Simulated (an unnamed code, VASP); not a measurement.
# Sn in two plane-wave programs

One calculation is typed for both programs; each brings its own data sets. How far apart do they land? The cell is taken from a series of runs on this material, whose earlier steps may have relaxed, scaled, displaced or heated it; both programs get it as it stands.

Calculated with the unnamed code; plane waves, with VASP 6.6.1 beside it; PBEsol.

## (1) The structure

The structure is tetragonal, space group I4_1/amd (No. 141). Conventional cell: a = 5.838 Å, b = 5.838 Å, c = 3.154 Å, α = 90.00°, β = 90.00°, γ = 90.00°. Sn has 6 Sn at 3.02 to 3.15 Å nearest.

As a file:

```
Sn
1.0
    -2.91891    2.91891    1.57723
     2.91891   -2.91891    1.57723
     2.91891    2.91891   -1.57723
Sn
2
Direct
  0.75000 0.25000 0.50000
  0.00000 0.00000 0.00000
```

## (2) VASP: zone-centre phonons, PBEsol

Second derivatives magnify differences that forces hide, and they need a tight electronic threshold.

Lines of VASP's logs that name or quote its potential files are left out.

File INCAR:

```
SYSTEM = Sn
PREC = Accurate
ENCUT = 500
EDIFF = 1E-08
NELM = 120
ISMEAR = 1
SIGMA = 0.2
LREAL = .FALSE.
ALGO = Normal
GGA = PS
NBANDS = 20
LORBIT = 11
LWAVE = .FALSE.
LCHARG = .FALSE.
ISIF = 2
IBRION = 8
LASPH = .TRUE.
GGA_COMPAT = .FALSE.
KPAR = 2
```

File POSCAR:

```
Sn
1.0
   -2.9189109109      2.9189109109      1.5772312490
    2.9189109109     -2.9189109109      1.5772312490
    2.9189109109      2.9189109109     -1.5772312490
Sn
2
Direct
    0.7500000000      0.2500000000      0.5000000000
    1.0000000000      1.0000000000      1.0000000000
```

File KPOINTS:

```
Automatic mesh
0
Gamma
20 20 20
0 0 0
```

The projector-augmented-wave data sets are Sn_d (PBE family, release 64).

Command:

```sh
$ mpirun -np 2 vasp_std
```

Numbers of over 12 decimals in the logs are rounded to 6 here.

What it wrote:

```text
[banner, memory and clock lines left out]
running    2 mpi-ranks, on    1 nodes
 distrk:  each k-point on    1 cores,    2 groups
 distr:  one band on    1 cores,    1 groups

 POSCAR found type information on POSCAR Sn
 POSCAR found :  1 types and       2 ions
|                                                                             |
|               ----> ADVICE to this user running VASP <----                  |
|                                                                             |
|     You enforced a specific xc type in the INCAR file but a different       |
|     [... a line on the potential file left out ...]
|     I HOPE YOU KNOW WHAT YOU ARE DOING!                                     |
|                                                                             |

 LDA part: xc-table for (Slater+PW92), standard interpolation
 POSCAR, INCAR and KPOINTS ok, starting setup
 FFT: planning ... GRIDC
 FFT: planning ... GRID_SOFT
 FFT: planning ... GRID
 WAVECAR not read
 entering main loop
       N       E                     dE             d eps       ncg     rms          rms(c)
DAV:   1     0.212965808329E+03    0.21297E+03   -0.14282E+04 25876   0.214E+03
DAV:   2     0.123443653428E+02   -0.20062E+03   -0.19702E+03 25800   0.446E+02
DAV:   3    -0.791043877099E+01   -0.20255E+02   -0.20079E+02 29120   0.135E+02
DAV:   4    -0.853868010496E+01   -0.62824E+00   -0.62761E+00 29276   0.263E+01
DAV:   5    -0.856443269259E+01   -0.25753E-01   -0.25752E-01 35372   0.497E+00    0.247E+00
DAV:   6    -0.853104524831E+01    0.33387E-01   -0.52056E-02 34996   0.339E+00    0.133E+00
DAV:   7    -0.852090040455E+01    0.10145E-01   -0.25655E-02 35008   0.237E+00    0.194E-01
DAV:   8    -0.852033833460E+01    0.56207E-03   -0.21992E-03 32496   0.672E-01    0.324E-02
DAV:   9    -0.852034392321E+01   -0.55886E-05   -0.62904E-05 34652   0.732E-02    0.149E-02
DAV:  10    -0.852034309820E+01    0.82502E-06   -0.53356E-06 33632   0.294E-02    0.109E-03
DAV:  11    -0.852034328981E+01   -0.19161E-06   -0.42985E-07 30164   0.867E-03    0.104E-03
DAV:  12    -0.852034313453E+01    0.15528E-06   -0.24470E-08 23864   0.173E-03    0.132E-04
DAV:  13    -0.852034312929E+01    0.52437E-08   -0.46134E-09 17512   0.811E-04
   1 F= -.85203431E+01 E0= -.85205505E+01  d E =0.622058E-03
 Linear response reoptimize wavefunctions to high precision
DAV:   1    -0.852034312229E+01    0.69927E-08   -0.14197E-09 17428   0.452E-04
DAV:   2    -0.852034312235E+01   -0.59572E-10   -0.56404E-10 16288   0.272E-04
 Linear response DOF=           2
 Linear response progress:
  Degree of freedom:   1/  2
       N       E                     dE             d eps       ncg     rms          rms(c)
RMM:   1    -0.216853375739E+00   -0.21685E+00    0.49017E-01107013   0.956E+00
RMM:   2    -0.223518553989E+00   -0.66652E-02   -0.18280E-02148391   0.113E+00    0.526E-02
RMM:   3    -0.223725077694E+00   -0.20652E-03   -0.15245E-03152189   0.324E-01    0.227E-02
RMM:   4    -0.223686529226E+00    0.38548E-04   -0.99895E-05157402   0.894E-02    0.119E-02
RMM:   5    -0.223678325606E+00    0.82036E-05   -0.13466E-05157172   0.307E-02    0.300E-03
RMM:   6    -0.223676369467E+00    0.19561E-05   -0.27883E-06156979   0.912E-03    0.133E-03
RMM:   7    -0.223674061629E+00    0.23078E-05   -0.68102E-07158280   0.357E-03    0.407E-04
RMM:   8    -0.223670951882E+00    0.31097E-05    0.37053E-07161003   0.135E-03    0.102E-04
RMM:   9    -0.223669990030E+00    0.96185E-06    0.67478E-07165250   0.609E-04    0.252E-05
RMM:  10    -0.223669614420E+00    0.37561E-06    0.53263E-07161693   0.324E-04    0.103E-05
RMM:  11    -0.223669389180E+00    0.22524E-06    0.37221E-07167902   0.192E-04    0.373E-06
RMM:  12    -0.223669409780E+00   -0.20600E-07    0.22652E-07169207   0.128E-04    0.332E-06
RMM:  13    -0.223669368468E+00    0.41312E-07    0.13996E-07170086   0.971E-05    0.302E-06
RMM:  14    -0.223669562387E+00   -0.19392E-06    0.78755E-08161016   0.903E-05    0.148E-05
RMM:  15    -0.223669345305E+00    0.21708E-06    0.48556E-08156830   0.810E-05    0.395E-06
RMM:  16    -0.223669310684E+00    0.34621E-07    0.20735E-08169514   0.704E-05    0.253E-06
RMM:  17    -0.223669286702E+00    0.23981E-07    0.13584E-08183592   0.657E-05    0.153E-06
RMM:  18    -0.223669284731E+00    0.19711E-08    0.62455E-09169983   0.631E-05    0.153E-06
 first order change of Fermi-energy   0.48973E-05
 force on displaced ion       1 direction 1 :  -3.849   0.000  -0.000
 Linear response progress:
  Degree of freedom:   2/  2
       N       E                     dE             d eps       ncg     rms          rms(c)
RMM:   1    -0.204560596164E+00   -0.20456E+00    0.50209E-01 58753   0.969E+00
RMM:   2    -0.209954098217E+00   -0.53935E-02   -0.16855E-02 81573   0.108E+00    0.410E-02
RMM:   3    -0.210019093482E+00   -0.64995E-04   -0.13299E-03 83958   0.298E-01    0.179E-02
RMM:   4    -0.209905779402E+00    0.11331E-03   -0.86921E-05 85418   0.808E-02    0.102E-02
RMM:   5    -0.209855291483E+00    0.50488E-04   -0.94324E-06 85433   0.268E-02    0.294E-03
RMM:   6    -0.209850564566E+00    0.47269E-05   -0.88922E-07 85551   0.810E-03    0.775E-04
RMM:   7    -0.209854370934E+00   -0.38064E-05   -0.16149E-07 85826   0.290E-03    0.185E-04
RMM:   8    -0.209852654035E+00    0.17169E-05   -0.32010E-08 87648   0.109E-03    0.131E-04
RMM:   9    -0.209851418865E+00    0.12352E-05    0.84377E-09 88512   0.471E-04    0.116E-05
RMM:  10    -0.209851666938E+00   -0.24807E-06    0.93285E-09 92492   0.232E-04    0.172E-05
RMM:  11    -0.209851633026E+00    0.33912E-07    0.27239E-08 90946   0.140E-04    0.118E-05
RMM:  12    -0.209851569061E+00    0.63965E-07    0.24214E-08 90820   0.101E-04    0.296E-06
RMM:  13    -0.209851581213E+00   -0.12151E-07    0.16546E-08100377   0.814E-05    0.129E-06
RMM:  14    -0.209851580594E+00    0.61814E-09    0.10893E-08 92011   0.711E-05    0.150E-06
 first order change of Fermi-energy  -0.92273E-04
 force on displaced ion       1 direction 3 :  -0.000   0.000  -0.446
 Linear response finished
```

OUTCAR, selected parts (step 2):

```text
ion  position               nearest neighbor table
   1  0.750  0.250  0.500-   2 3.02   2 3.02   2 3.02   2 3.02   2 3.76   2 3.76   2 3.76   2 3.76

  LATTYP: Found a body centered tetragonal cell.
 ALAT       =     5.8378218218
 C/A-ratio  =     0.5403492252

 Subroutine GETGRP returns: Found 16 space group operations
 (whereof  8 operations were pure point group operations)

The static configuration has the point symmetry D_2d.
 The point group associated with its full space group is D_4h.

 Found    641 irreducible k-points:

   k-points           NKPTS =    641   k-points in BZ     NKDIM =    641   number of bands    NBANDS=     20

   dimension x,y,z NGX =    32 NGY =   32 NGZ =   32
   dimension x,y,z NGXF=    64 NGYF=   64 NGZF=   64

   ENCUT  =  500.0 eV  36.75 Ry    6.06 a.u.   8.06  8.06  8.06*2*pi/ulx,y,z

   NELECT =      28.0000    total number of electrons

 k-points in reciprocal lattice and weights: Automatic mesh
   0.00000000  0.00000000  0.00000000       0.000
   0.05000000  0.00000000  0.00000000       0.001
   0.10000000  0.00000000 -0.00000000       0.001
   0.15000000 -0.00000000  0.00000000       0.001
   0.20000000  0.00000000 -0.00000000       0.001
   0.25000000  0.00000000  0.00000000       0.001
   0.30000000 -0.00000000  0.00000000       0.001
   0.35000000  0.00000000  0.00000000       0.001
   0.40000000  0.00000000 -0.00000000       0.001
[...]
-0.45000000 -0.45000000  0.45000000       0.000
   0.50000000  0.50000000  0.50000000       0.000

 average (electrostatic) potential at core
       1 -98.7927       2 -98.7927

  Total       -0.0169910     -0.0169910     -0.0137331      0.0000000      0.0000000      0.0000000
  in kB       -0.5064450     -0.5064450     -0.4093378      0.0000000      0.0000000      0.0000000
  external PRESSURE =      -0.4740759 kB  Pullay stress =       0.0000000 kB

  energy-cutoff  :      500.00
  volume of cell :       53.75
      direct lattice vectors                 reciprocal lattice vectors
    -2.918910911  2.918910911  1.577231249     0.000000000  0.171296766  0.317011218
     2.918910911 -2.918910911  1.577231249     0.171296766  0.000000000  0.317011218
     2.918910911  2.918910911 -1.577231249     0.171296766  0.171296766  0.000000000

 POSITION                                       TOTAL-FORCE (eV/Angst)
 -----------------------------------------------------------------------------------
     -0.00000      2.91891      0.78862        -0.000000      0.000000     -0.000000
      0.00000      0.00000      0.00000         0.000000     -0.000000      0.000000
 -----------------------------------------------------------------------------------
    total drift:                                0.000000     -0.000000      0.000000

 Eigenvectors and eigenvalues of the dynamical matrix
 ----------------------------------------------------

   1 f  =    3.981216 THz    25.014720 2PiTHz  132.799084 cm-1    16.464981 meV
             X         Y         Z           dx          dy          dz
     -0.000000  2.918911  0.788616     0.707107   -0.000000    0.000000
      0.000000  0.000000  0.000000    -0.707107   -0.000000    0.000000

   2 f  =    3.981216 THz    25.014720 2PiTHz  132.799084 cm-1    16.464981 meV
             X         Y         Z           dx          dy          dz
     -0.000000  2.918911  0.788616    -0.000000   -0.707107   -0.000000
      0.000000  0.000000  0.000000     0.000000    0.707107    0.000000

   3 f  =    1.355057 THz     8.514076 2PiTHz   45.199847 cm-1     5.604064 meV
             X         Y         Z           dx          dy          dz
     -0.000000  2.918911  0.788616    -0.000000   -0.000000    0.707107
      0.000000  0.000000  0.000000    -0.000000   -0.000000   -0.707107

   4 f  =    0.000000 THz     0.000000 2PiTHz    0.000001 cm-1     0.000000 meV
             X         Y         Z           dx          dy          dz
     -0.000000  2.918911  0.788616     0.628136    0.304346   -0.113220
      0.000000  0.000000  0.000000     0.628136    0.304346   -0.113220

   5 f/i=    0.000000 THz     0.000000 2PiTHz    0.000001 cm-1     0.000000 meV
             X         Y         Z           dx          dy          dz
     -0.000000  2.918911  0.788616     0.136813   -0.024446    0.693314
      0.000000  0.000000  0.000000     0.136813   -0.024446    0.693314

   6 f/i=    0.000000 THz     0.000000 2PiTHz    0.000002 cm-1     0.000000 meV
             X         Y         Z           dx          dy          dz
     -0.000000  2.918911  0.788616     0.294496   -0.637790   -0.080602
      0.000000  0.000000  0.000000     0.294496   -0.637790   -0.080602

 ELASTIC MODULI CONTR FROM IONIC RELAXATION (kBar)
 Direction    XX          YY          ZZ          XY          YZ          ZX
 --------------------------------------------------------------------------------
 XX        -473.3193    473.3193      0.0000      0.0000      0.0000      0.0000
 YY         473.3193   -473.3193      0.0000      0.0000     -0.0000     -0.0000
 ZZ           0.0000      0.0000      0.0000      0.0000      0.0000      0.0000
 XY           0.0000      0.0000      0.0000      0.0000      0.0000      0.0000
 YZ           0.0000     -0.0000      0.0000      0.0000    -25.3831      0.0000
 ZX           0.0000     -0.0000      0.0000      0.0000      0.0000    -31.1847
 --------------------------------------------------------------------------------
```

## (3) the unnamed code: zone-centre phonons, PBEsol

The unnamed code runs on its PAW soft_1 files.

The same cell, functional, mesh and smearing now go to the unnamed code, which takes its cutoff from its data sets.

File input.yaml:

```yaml
crystal:
  lattice:
    - [-2.9189109109, 2.9189109109, 1.577231249]
    - [2.9189109109, -2.9189109109, 1.577231249]
    - [2.9189109109, 2.9189109109, -1.577231249]
  atoms:
    - { symbol: Sn, position: [0.75, 0.25, 0.5] }
    - { symbol: Sn, position: [0.0, 0.0, 0.0] }
kpoints:
  mp_grid: { grid: [20, 20, 20] }
hamiltonian:
  xc: pbesol
  pseudopotentials: { kind: paw, paw: { folder: soft_1 }, xc_functional: pbe }
scf:
  occupations: { method: methfessel_paxton, width: 0.2 }
output:
  eigenvalues: true
phonons:
  method: dfpt
```

Command:

```sh
$ dft run input.yaml --threads 8 --pin off --max-ram 15360MiB --backend cpu --events-out ev --progress --plain --runs-dir out
```

What it wrote:

```text
zone centre: on kpoints.mp_grid the ground state, and the responses unless they are solved on pairs of k-points, stand on 1166 of the mesh's 8000 k-points, reduced under 4 symmetry operations, with k and −k counted as one. Each operation leaves every solved displacement unchanged or reverses it
Engine: dft, aarch64-unknown-linux-gnu
Pseudopotentials: kind: paw
Pseudopotential: Sn, paw, valence charge 14, recommended cutoff 420 eV (normal), soft_1/Sn.paw
Functional definition: PBEsol
  exchange = pbesol_x
  correlation = pbesol_c
Crystal: 2 atoms, lattice volume = 53.752 Å³
Basis set: ecut = 420 eV, 1061 PW (Γ), exchange–correlation on 64×64×64 points (8 copies of the dense FFT grid, shifted against one another)
Bands: 18, of which v1, the nominal top of the filled ones, is band 14 counted from 1 (13 counted from 0)
Symmetry: 16 space group operations
k-points: 1166 of 8000 (irreducible under 4 space group operations, time reversal used)
Non-local potential: Sn, projectors of the file, l = 0: 2, l = 1: 2, l = 2: 2, l = 3: 1
PAW form: soft (Blöchl's): semilocal exchange-correlation on the pseudo side does not see the compensation charge
PAW frozen core: Sn, regenerated for the run's functional, and the local potential with it (the file was generated under x = pbe(κ = 0.804, μ = 0.219515), c = pbe(β = 0.066725))
PAW one-centre angular grid: Sn, 590 points (default); XC on 64 Gauss nodes
Initial density: superposition of atomic densities (chi_scale 0.1, normalization cell)
Initial wavefunctions: pseudopotential atomic-orbital guess
Functional: x = pbesol(κ = 0.804, μ = 0.123457), c = pbesol(β = 0.046)
SCF iter   1: F=—  HF=-11899.734733 eV  |F-HF|=—  |Δ(HF+E_count)|=         —  Δρ=1.47e-2  dr2=1.12e-1  ethr=3.10e-3  ⟨swp⟩=5.5  Hψ=104439  notcnv=0
preconditioner: auto → Kerker (q_TF=auto, 2.447 Å⁻¹)  [metal: Δε(μ)=0.007 eV  Ē_g=19.931 eV  σ=0.200 eV  W_gap=0.03  n_scr=16 (ndim 8)  ℏωp=26.8 eV  f_vac=0.000  D(μ)=0.89/eV (n_scr^D=4)]
SCF iter   2: F=—  HF=-11899.710614 eV  |F-HF|=—  |Δ(HF+E_count)|=   2.41e-2  S|Δr|=    0.00e0  Δρ=9.32e-3  dr2=4.15e-2  ethr=3.99e-4  ⟨swp⟩=1.0  Hψ=30427  notcnv=0
SCF iter   3: F=—  HF=-11899.704066 eV  |F-HF|=—  |Δ(HF+E_count)|=   6.55e-3  S|Δr|=    0.00e0  Δρ=1.72e-3  dr2=1.26e-3  ethr=1.48e-4  ⟨swp⟩=2.0  Hψ=37290  notcnv=0
SCF iter   4: F=—  HF=-11899.703985 eV  |F-HF|=—  |Δ(HF+E_count)|=   8.19e-5  S|Δr|=    0.00e0  Δρ=1.57e-4  dr2=8.24e-6  ethr=4.50e-6  ⟨swp⟩=1.0  Hψ=21091  notcnv=0
SCF iter   5: F=—  HF=-11899.703994 eV  |F-HF|=—  |Δ(HF+E_count)|=   9.35e-6  S|Δr|=    0.00e0  Δρ=4.61e-5  dr2=1.50e-6  ethr=2.94e-8  ⟨swp⟩=2.0  Hψ=37470  notcnv=0
SCF iter   6: F=—  HF=-11899.703993 eV  |F-HF|=—  |Δ(HF+E_count)|=   7.88e-7  S|Δr|=    0.00e0  Δρ=9.68e-6  dr2=7.64e-8  ethr=5.36e-9  ⟨swp⟩=2.0  Hψ=37288  notcnv=0  defer=4
SCF iter   7: F=—  HF=-11899.703993 eV  |F-HF|=—  |Δ(HF+E_count)|=   1.40e-8  S|Δr|=    0.00e0  Δρ=2.65e-6  dr2=4.10e-9  ethr=2.73e-10  ⟨swp⟩=2.0  Hψ=33214  notcnv=0  defer=4
SCF iter   8: F=—  HF=-11899.703993 eV  |F-HF|=—  |Δ(HF+E_count)|=  1.24e-10  S|Δr|=    0.00e0  Δρ=3.65e-7  dr2=4.72e-11  ethr=1.46e-11  ⟨swp⟩=2.8  Hψ=35954  notcnv=0  defer=4
SCF iter   9: F=-11899.703993 eV  HF=-11899.703993 eV  |F-HF|=7.28e-12  |Δ(HF+E_count)|=  1.09e-11  S|Δr|=    0.00e0  Δρ=5.75e-8  dr2=1.41e-12  ethr=1.00e-12  ⟨swp⟩=6.3  Hψ=88241  notcnv=0
SCF 1 converged in 9 iterations: F = -11899.703993 eV  dr2 = 1.41e-12
  greatest PAW one-centre occupation: 0.991 electrons in one spin orbital (limit 2), on the Sn atom at site 1 (counted from 0), in its partial waves of l = 2
DFPT response loops at Γ: preconditioner auto → Kerker (q_TF=auto, 2.447 Å⁻¹) (partly filled bands, converged f_vac=0.000); β = 1.00, the filter's whole step (`scf.mixing.beta` (0.50) is not read by the response loops under this deck's `scf.mixing.preconditioner`; to damp them name `kerker` or `kerker_dos`, under which they read `scf.mixing.beta`, and type it under 1.00, their step now; both keys bind the ground state too); Broyden in place of MSR1
SCF converged after 9 iterations
Stability not checked: this state was not tested for a lower state beside it, because cold or Methfessel-Paxton smearing, or corrected tetrahedra, fill the levels in a way that the test cannot read (fill_not_monotonic; see scf.lower_state_search)
Free energy (F): -11899.703993 eV
Harris-Foulkes:  -11899.703993 eV  (|F-HF|=7.28e-12)
Internal energy: -11899.704614 eV  (E = F + TS)
E sigma→0 (E₀):  -11899.704148 eV
Entropy (-TS):   0.000621 eV (0.311 meV/atom)
Fermi energy:    10.772555 eV
Step filling:    the computed levels leave a gap of 0.0055 eV = 0.0 smearing widths at the electron count; against every level under it full and every level over it empty, smearing changes F+E_penalty+E_count by +0.302 meV and its σ→0 estimate by +0.147 meV
--- Per-component energies (eV) ---
  E_band       = -161.377901
  E_kinetic    = 336.233515
  E_local      = -2008.443247  (includes V_loc(G=0)·N_el)
  E_nonlocal   = 293.810962
  E_hartree    = 1012.408072
  E_xc         = -249.886291
  E_vxc        = -161.396031  (∫ρ·V_xc dr)
  E_paw        = -8591.323912  (= ΣΔE_a)
  E_vpaw       = -646.399832  (= ΣTr[D̂ρ^β])
  E_aug_tail   = 0.000580  (compensation charges beyond the density's cutoff)
  E_ewald      = -2693.073972
  E_core_change = 0.569679  (= ΣΔE_core)
  E_smearing   = 0.000621  (= −TS)
  E_closure    = 0.000000  (closes the sum)
  Σ components = -11899.703993   (vs F -11899.703993, Δ=0.00e0)
--- Band table (eV; the first three rows and the last of 1166) ---
  k-point 0: bands = [... 10 lower, -0.4317, 7.0790, 8.7543, 8.7543, 13.6948, 16.9840, 16.9840, 17.8169]
  k-point 1: bands = [... 10 lower, -0.4092, 6.8523, 8.7813, 8.9363, 13.8013, 16.7372, 16.8436, 17.8698]
  k-point 2: bands = [... 10 lower, -0.3414, 6.3482, 8.8623, 9.3102, 14.1168, 16.2065, 16.4748, 17.7868]
  k-point 1165: bands = [... 10 lower, 3.1645, 3.1645, 5.9085, 5.9085, 16.0023, 16.0023, 20.1486, 20.1486]
--- Phonons (Γ-DFPT): 2 representative perturbations + reference, on 1166 of 8000 k-points (Σ response iterations 6) ---
  k mesh reduced under 4 symmetry operations, with k and −k counted as one. Each operation leaves every solved displacement unchanged or reverses it
  ASR residual: 5.532e-5 → 0.000e0 eV/Å²; symmetrization residual: 2.992e-12 eV/Å²
  ASR residual per site (eV/Å²): 5.53e-5 5.53e-5
  Γ frequencies (cm⁻¹): 0.00 0.00 0.00 43.96 133.17 133.17
  non-analytic LO–TO correction: not included (Born effective charges unavailable; polar crystals: no LO–TO splitting at Γ)
```

The job ended after 33 s (8 threads of Arm Neoverse V2, shared host; peak memory 3.2 GiB).

The column dr2 measures how far the density is from self-consistency, as an energy; F and HF (Harris–Foulkes) agree once it is small.

## (4) Differences

Known differences besides the potentials themselves: the cutoff is 420 eV in the unnamed code and 500 eV in VASP; the unnamed code makes its cores anew for this functional, VASP keeps those of its PBE data sets. Total energies have different zeros and are not compared.

Compared:

```csv
quantity,unnamed code,VASP,difference
optical mode 1 (cm⁻¹),44.0,45.2,-1.2
optical mode 2 to 3 (cm⁻¹),133.2,132.8,+0.28 %
```

Modes are paired by rising frequency, not by their patterns, so a pair may set unlike modes beside each other; they are those without the splitting of longitudinal modes.

## (5) Summary of results

```yaml
r_m_s_difference_of_the_optical_zone_centre_modes_each_program_s_sorted_by_frequency_zone_centre_phonons_pbesol: 0.78 cm⁻¹
```

The r.m.s. difference of the optical zone-centre modes, each program's sorted by frequency is 0.78 cm⁻¹ (zone-centre phonons, PBEsol). How closely two codes agree says nothing of how well the functional describes the real material.

[Lines on the potential files, build, host, timing and source positions are cut from VASP's logs without a mark.]

[Logs are printed without paths, hosts, clocks, repeated set-up lines and the standing remarks that a program may print on its own settings, such as how far it seeks lower states.]

[Hosts, paths, dates, database ids (printed as entryN), source tags and the programs' standing remarks are cut or masked in the printed files.]

[VASP runs that did not converge can be left out without a line of their own.]
